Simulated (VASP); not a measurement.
# W, self-consistent run: which settings are enough?

W, I4/mmm (no. 139), 1 atom in the cell. PBEsol; PAW potentials W_sv (PBE set). VASP 6.6.1.

Wanted: stress within 0.2 GPa.

What the run is for: stress; Accuracy asked: standard.

POSCAR:
```
W
1.0
    0.0000000000      2.0300000000      2.0604500000
    2.0300000000      0.0000000000      2.0604500000
    2.0300000000      2.0300000000      0.0000000000
W
1
Direct
    0.0000000000      0.0000000000      0.0000000000
```

The series start from Plane-wave cutoff (eV): 290; Smearing width (eV): 0.1; k-point mesh: 15 × 15 × 15; Precision mode (PREC): Accurate; Electronic threshold (eV): 1e-6; Bands in all (NBANDS): 16; Aspherical gradient terms in the spheres (LASPH): yes; Electronic algorithm: ALGO=Normal; Delay and inner steps: defaults; Density mixing: defaults. Each series keeps the choices made before it, and each single choice may use up half of a tolerance.

## Plane-wave cutoff (eV)

| Plane-wave cutoff (eV) | Stress, largest deviation (GPa) | SCF iterations | Time (s) |
|---|---|---|---|
| 180 | 24.08 | 11 | 20 |
| 220 | 1.70 | 10 | 21 |
| 260 | 0.87 | 11 | 29 |
| 290 | 0.86 | 12 | 25 |
| 340 | 0.39 | 10 | 45 |
| 390 | 0.08 | 10 | 50 |
| 470 | 0.05 | 10 | 48 |
| 590 (reference) | 0.00 | 10 | 62 |

Chosen: 390, the loosest value from which every tighter one stays within half of the tolerance.

## Smearing width (eV)

| Smearing width (eV) | Stress, largest deviation (GPa) | SCF iterations | Time (s) |
|---|---|---|---|
| 0.4 | 0.65 | 11 | 51 |
| 0.3 | 0.64 | 11 | 46 |
| 0.2 | 0.50 | 11 | 46 |
| 0.15 | 0.30 | 10 | 47 |
| 0.1 | 0.08 | 10 | 50 |
| 0.05 (reference) | 0.00 | 10 | 45 |

Chosen: 0.1.

These runs use the 15 × 15 × 15 mesh.

## k-point mesh

| k-point mesh | Stress, largest deviation (GPa) | SCF iterations | Time (s) |
|---|---|---|---|
| 5 × 5 × 5 | 1.14 | 11 | 5.2 |
| 6 × 6 × 6 | 4.45 | 11 | 7.1 |
| 8 × 8 × 8 | 1.28 | 11 | 10 |
| 10 × 10 × 10 | 0.96 | 11 | 19 |
| 13 × 13 × 13 | 1.49 | 10 | 27 |
| 15 × 15 × 15 | 0.25 | 10 | 50 |
| 18 × 18 × 18 | 0.27 | 10 | 71 |
| 22 × 22 × 22 (reference) | 0.00 | 10 | 122 |

Chosen: 22 × 22 × 22; the next looser run is off by more than half of the tolerance, so convergence isn't shown beyond this value.

## Precision mode (PREC)

| Precision mode (PREC) | Stress, largest deviation (GPa) | SCF iterations | Time (s) |
|---|---|---|---|
| Low | 0.03 | 10 | 47 |
| Normal | 0.00 | 10 | 43 |
| Accurate (reference) | 0.00 | 10 | 122 |

Chosen: Low.

## Electronic threshold (eV)

| Electronic threshold (eV) | Stress, largest deviation (GPa) | SCF iterations | Time (s) |
|---|---|---|---|
| 0.001 | 0.76 | 9 | 36 |
| 0.0001 | 0.03 | 10 | 35 |
| 1e-5 | 0.01 | 10 | 39 |
| 1e-6 | 0.01 | 10 | 47 |
| 1e-7 | 0.00 | 12 | 50 |
| 1e-8 (reference) | 0.00 | 14 | 59 |

Chosen: 0.0001.

## Bands in all (NBANDS)

| Bands in all (NBANDS) | Stress, largest deviation (GPa) | SCF iterations | Time (s) |
|---|---|---|---|
| 8 | 0.14 | 10 | 21 |
| 9 | 0.13 | 10 | 26 |
| 11 | 0.02 | 10 | 28 |
| 13 | 0.01 | 10 | 34 |
| 16 | 0.02 | 10 | 35 |
| 25 (reference) | 0.00 | 10 | 59 |

Chosen: 11.

## Aspherical gradient terms in the spheres (LASPH)

| Aspherical gradient terms in the spheres (LASPH) | Stress, largest deviation (GPa) | SCF iterations | Time (s) |
|---|---|---|---|
| yes | 0.00 | 10 | 28 |
| no | 0.01 | 10 | 24 |

Chosen: yes; no other choice that stays within half of the tolerance saves 30 % of the time.

## Electronic algorithm

| Electronic algorithm | Stress, largest deviation (GPa) | SCF iterations | Time (s) |
|---|---|---|---|
| ALGO=Normal | 0.00 | 10 | 28 |
| ALGO=Fast | 0.66 | 10 | 26 |
| ALGO=VeryFast | 0.22 | 17 | 37 |
| ALGO=All ISEARCH=1 | 0.00 | 13 | 38 |
| ALGO=All ISEARCH=0 | 0.00 | 13 | 32 |
| ALGO=Damped TIME=0.4 | 0.19 | 15 | 38 |
| ALGO=Damped TIME=0.1 | 0.80 | 23 | 49 |

Chosen: ALGO=Normal.

All of these runs have EDIFF = 0.0001, as chosen above.

## Delay and inner steps

| Delay and inner steps | Stress, largest deviation (GPa) | SCF iterations | Time (s) |
|---|---|---|---|
| defaults | 0.00 | 10 | 28 |
| NELMDL=-2 | 0.35 | 7 | 26 |
| NELMDL=-8 | 0.00 | 13 | 32 |
| NELMDL=-12 | 0.00 | 17 | 40 |
| NRMM=2 | 0.00 | 10 | 32 |
| NRMM=6 | 0.00 | 10 | 29 |
| WEIMIN=0.001 | 0.00 | 10 | 28 |

Chosen: defaults.

## Density mixing

| Density mixing | Stress, largest deviation (GPa) | SCF iterations | Time (s) |
|---|---|---|---|
| defaults | 0.00 | 10 | 28 |
| AMIN=0.01 | 0.00 | 10 | 33 |
| INIMIX=0 | 0.13 | 9 | 29 |
| AMIX=0.4 IMIX=1 | 0.37 | 13 | 35 |
| WC=0 | 0.40 | 10 | 31 |
| AMIX=0.2 | 0.94 | 10 | 27 |
| MIXPRE=0 | 0.65 | 9 | 29 |

Chosen: defaults.

All of these runs have EDIFF = 0.0001, as chosen above.

## All choices together

| Input | Stress, largest deviation (GPa) | Time (s) |
|---|---|---|
| the program's defaults (naive) | 1.86 | 2.6 |
| chosen settings | 0.14 | 28 |
| reference settings throughout | 0.00 | 315 |

The chosen settings stay within the tolerance of the reference run, but the reference itself isn't shown to be converged in: k-point mesh.

Values of the reference run: Stress: -17.39, 0, 0, 0, -17.39, 0, 0, 0, -13.08 GPa.

## The input

INCAR:
```
SYSTEM = W
GGA = PS
ISMEAR = 1
SIGMA = 0.1
LWAVE = .FALSE.
LCHARG = .FALSE.
ISIF = 2
PREC = Low
LASPH = .TRUE.
LREAL = .FALSE.
ALGO = Normal
EDIFF = 1E-4
NELM = 120
GGA_COMPAT = .FALSE.
ENCUT = 390
NBANDS = 11
```

KPOINTS:
```
Automatic mesh
0
Gamma
  22 22 22
  0 0 0
```

Commands:
```
cat potpaw_PBE.64/W_sv/POTCAR > POTCAR
mpirun -np 1 vasp_std > vasp.out
```

The chosen input took VASP 6.6.1 28 s on 1 core (Intel Xeon Platinum 8259CL @ 2.50GHz (Skylake/Cascade Lake)), a shared host.

## An input that fails: cutoff far too low

VASP's message: EDDAV: Call to ZHEGV failed. Returncode = 1 2 16.

Changes against the starting input:
```
- NELM = 120
- ENCUT = 290
+ NELM = 95
+ ENCUT = 100
```
